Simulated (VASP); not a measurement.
# Ta3Ru (Cmmm) in VASP: further runs, part 2 of 2

VASP 6.6.1. The steps go on from the part before.

## (5) Single point, PBEsol (strain +0.000 along x and y, -0.030 along z)

INCAR

```
SYSTEM = Ta3Ru
PREC = Accurate
ENCUT = 520
EDIFF = 1E-6
ISMEAR = 0
SIGMA = 0.15
LREAL = .FALSE.
LASPH = .TRUE.
NELM = 60
ALGO = Fast
ISIF = 2
LWAVE = .FALSE.
LCHARG = .FALSE.
GGA = PS
NBANDS = 32
```

KPOINTS

```
Automatic mesh
0
G
  18 18 6
  0 0 0
```

POSCAR

```
Ta3Ru
1.0
    1.6346222921     -2.3180469502      0.0000000000
    1.6346222921      2.3180469502      0.0000000000
    0.0000000000      0.0000000000      8.4833991446
Ta Ru
3 1
Direct
    0.5000000000      0.5000000000      0.7635524492
    0.0000000000      0.0000000000      0.5000000000
    0.5000000000      0.5000000000      0.2364475508
    0.0000000000      0.0000000000      0.0000000000
```

Started as:

```
$ cat potpaw_PBE.64/Ta_pv/POTCAR potpaw_PBE.64/Ru_pv/POTCAR > POTCAR
$ mpirun -np 1 vasp_std > vasp.out
```

Run time: 6.2 min. Hardware: 1 thread of Intel Xeon 6975P-C (Granite Rapids), shared host; peak memory 0.68 GiB.

The run converged. Its results:

```
Free energy            : -48.1435 eV
Pressure               : 8.7 GPa
Largest force          : 0.123 eV/Å
Band gap on the k mesh : zero (an odd number of electrons rules out a gap without spin polarisation)
```

Forces in eV/Å, atoms in the order of the input:
```
Ta   0.000  0.000 -0.123
Ta   0.000  0.000  0.000
Ta   0.000  0.000  0.123
Ru   0.000  0.000  0.000
```

Stress tensor (GPa, compression positive):
```
 8.83  0.00  0.00
 0.00  4.49  0.00
 0.00  0.00 12.65
```

Levels at points of the mesh, in eV from the Fermi level:
| k point | band 20 | band 21 | band 22 | band 23 | band 24 | band 25 | band 26 | band 27 | band 28 | band 29 |
| --- | --- | --- | --- | --- | --- | --- | --- | --- | --- | --- |
| (0.00, 0.00, 0.00) | -1.42 | -1.09 | -0.89 | -0.56 | 0.06 | 0.47 | 1.12 | 1.85 | 2.72 | 2.82 |
| (0.50, 0.00, 0.00) | -1.67 | -1.44 | -1.20 | -0.10 | 0.16 | 1.46 | 1.61 | 2.99 | 3.24 | 3.70 |
| (0.50, 0.50, 0.00) | -2.70 | -0.17 | -0.09 | 0.53 | 1.09 | 1.10 | 1.86 | 3.89 | 4.44 | 5.19 |
| (0.00, 0.00, 0.50) | -1.49 | -0.56 | -0.45 | -0.27 | 0.15 | 0.48 | 0.82 | 1.31 | 1.33 | 3.27 |
| (0.50, 0.00, 0.50) | -1.65 | -0.74 | -0.51 | -0.13 | 0.39 | 0.40 | 0.70 | 3.31 | 3.47 | 3.55 |
| (0.50, 0.50, 0.50) | -1.48 | -0.67 | -0.54 | 0.80 | 1.09 | 2.82 | 3.15 | 3.25 | 3.89 | 4.63 |

Caveat: the cell differs from its parent crystal (strain +0.000 along x and y, -0.030 along z); the stress differs along the axes, from 4 to 13 GPa; the PAW data sets were made with another functional, which shifts forces and pressure a little; spin-orbit coupling is left out, which moves the levels of the heavy elements.

## (6) Single point, PBEsol (strain -0.015 along x and y, +0.000 along z)

INCAR

```
SYSTEM = Ta3Ru
  PREC = Accurate
  ENCUT = 520
  EDIFF = 1E-6
  ISMEAR = 0
  SIGMA = 0.15
  LREAL = .FALSE.
  LASPH = .TRUE.
  NELM = 80
  ALGO = Fast
  ISIF = 2
  LWAVE = .FALSE.
  LCHARG = .TRUE.
  GGA = PS
  LELF = .TRUE.
  LVHAR = .TRUE.
  NBANDS = 32
```

KPOINTS

```
regular mesh
0
G
  18 18 6
  0 0 0
```

POSCAR

```
Ta3Ru
1.0
    1.6101029577     -2.2832762459      0.0000000000
    1.6101029577      2.2832762459      0.0000000000
    0.0000000000      0.0000000000      8.7457723140
Ta Ru
3 1
Direct
    0.5000000000      0.5000000000      0.7635524492
    0.0000000000      0.0000000000      0.5000000000
    0.5000000000      0.5000000000      0.2364475508
    0.0000000000      0.0000000000      0.0000000000
```

Potentials or basis: VASP PAW PBE potentials, release 64 (Ta_pv, Ru_pv).

Started as:

```
$ cat potpaw_PBE.64/Ta_pv/POTCAR potpaw_PBE.64/Ru_pv/POTCAR > POTCAR
$ mpirun -np 1 vasp_std > vasp.out
```

Wall time 7.3 min (1 thread of Intel Xeon 6975P-C (Granite Rapids), shared host); peak memory 0.69 GiB.

Results (log left out):

```
Free energy            : -48.1705 eV
Pressure               : 7.7 GPa
Largest force          : 0.075 eV/Å
Band gap on the k mesh : zero (an odd number of electrons rules out a gap without spin polarisation)
```

Forces in eV/Å, atoms in the order of the input:
```
Ta   0.000  0.000 -0.075
Ta   0.000  0.000  0.000
Ta   0.000  0.000  0.075
Ru   0.000  0.000  0.000
```

Stress tensor (GPa, compression positive):
```
7.99 0.00 0.00
0.00 8.53 0.00
0.00 0.00 6.49
```

Levels at points of the mesh, in eV from the Fermi level:
| k point | band 20 | band 21 | band 22 | band 23 | band 24 | band 25 | band 26 | band 27 | band 28 | band 29 |
| --- | --- | --- | --- | --- | --- | --- | --- | --- | --- | --- |
| (0.00, 0.00, 0.00) | -1.40 | -1.10 | -1.02 | -0.42 | -0.25 | 0.21 | 0.86 | 2.15 | 2.18 | 3.09 |
| (0.50, 0.00, 0.00) | -1.90 | -1.37 | -1.15 | 0.03 | 0.07 | 1.49 | 1.69 | 3.16 | 3.44 | 3.86 |
| (0.50, 0.50, 0.00) | -2.69 | -0.15 | -0.03 | 0.66 | 1.29 | 1.35 | 1.77 | 3.41 | 4.07 | 5.31 |
| (0.00, 0.00, 0.50) | -1.44 | -0.59 | -0.55 | -0.42 | -0.03 | 0.20 | 0.92 | 0.97 | 1.27 | 3.31 |
| (0.50, 0.00, 0.50) | -1.79 | -0.57 | -0.54 | -0.16 | 0.39 | 0.43 | 0.75 | 3.54 | 3.66 | 3.81 |
| (0.50, 0.50, 0.50) | -1.20 | -0.58 | -0.47 | 0.58 | 1.29 | 2.47 | 3.08 | 3.16 | 3.83 | 4.44 |

Caveat: the cell differs from its parent crystal (strain -0.015 along x and y, +0.000 along z); the cell stands under pressure; the PAW data sets were made with another functional, which shifts forces and pressure a little; spin-orbit coupling is left out, which moves the levels of the heavy elements.

## (7) The runs side by side

| cell | further INCAR settings | gap on the mesh (eV) | pressure (GPa) | largest force (eV/Å) |
| --- | --- | --- | --- | --- |
| a = 2.836, b = 2.836, c = 9.008 Å, angles 90.0, 90.0, 109.6°, 4 atoms | ALGO = Fast; EDIFF = 1e-07; NBANDS = 32 | none | -6.7 | 0.11 |
| a = 2.794, b = 2.794, c = 8.877 Å, angles 90.0, 90.0, 109.6°, 4 atoms | ALGO = Fast; EDIFF = 1e-07; NBANDS = 32 | none | 3.6 | - |
| a = 2.794, b = 2.794, c = 9.008 Å, angles 90.0, 90.0, 109.6°, 4 atoms | ALGO = Fast; EDIFF = 1e-06; NBANDS = 32 | none | -0.1 | 0.07 |
| a = 2.836, b = 2.836, c = 8.483 Å, angles 90.0, 90.0, 109.6°, 4 atoms | ALGO = Fast; EDIFF = 1e-06; NBANDS = 32 | none | 8.7 | 0.12 |
| a = 2.794, b = 2.794, c = 8.746 Å, angles 90.0, 90.0, 109.6°, 4 atoms | ALGO = Fast; EDIFF = 1e-06; NBANDS = 32 | none | 7.7 | 0.08 |

Alike in all rows: task single point; level PBEsol; potentials or basis VASP PAW PBE potentials, release 64 (Ta_pv, Ru_pv); no spin polarisation; k mesh 18 × 18 × 6; cutoff (eV) 520; smearing gaussian 0.15 eV.

Caveats: the PAW data sets were made with another functional, which shifts forces and pressure a little; spin-orbit coupling is left out, which moves the levels of the heavy elements; the stress differs along the axes, from -10 to -4 GPa (at least some runs); the stress differs along the axes, from 1 to 6 GPa (at least some runs); the stress differs along the axes, from -5 to 4 GPa (at least some runs); the stress differs along the axes, from 4 to 13 GPa (at least some runs); the cell stands under pressure (at least some runs).

Absolute energies hang on the potentials; compare differences alone.
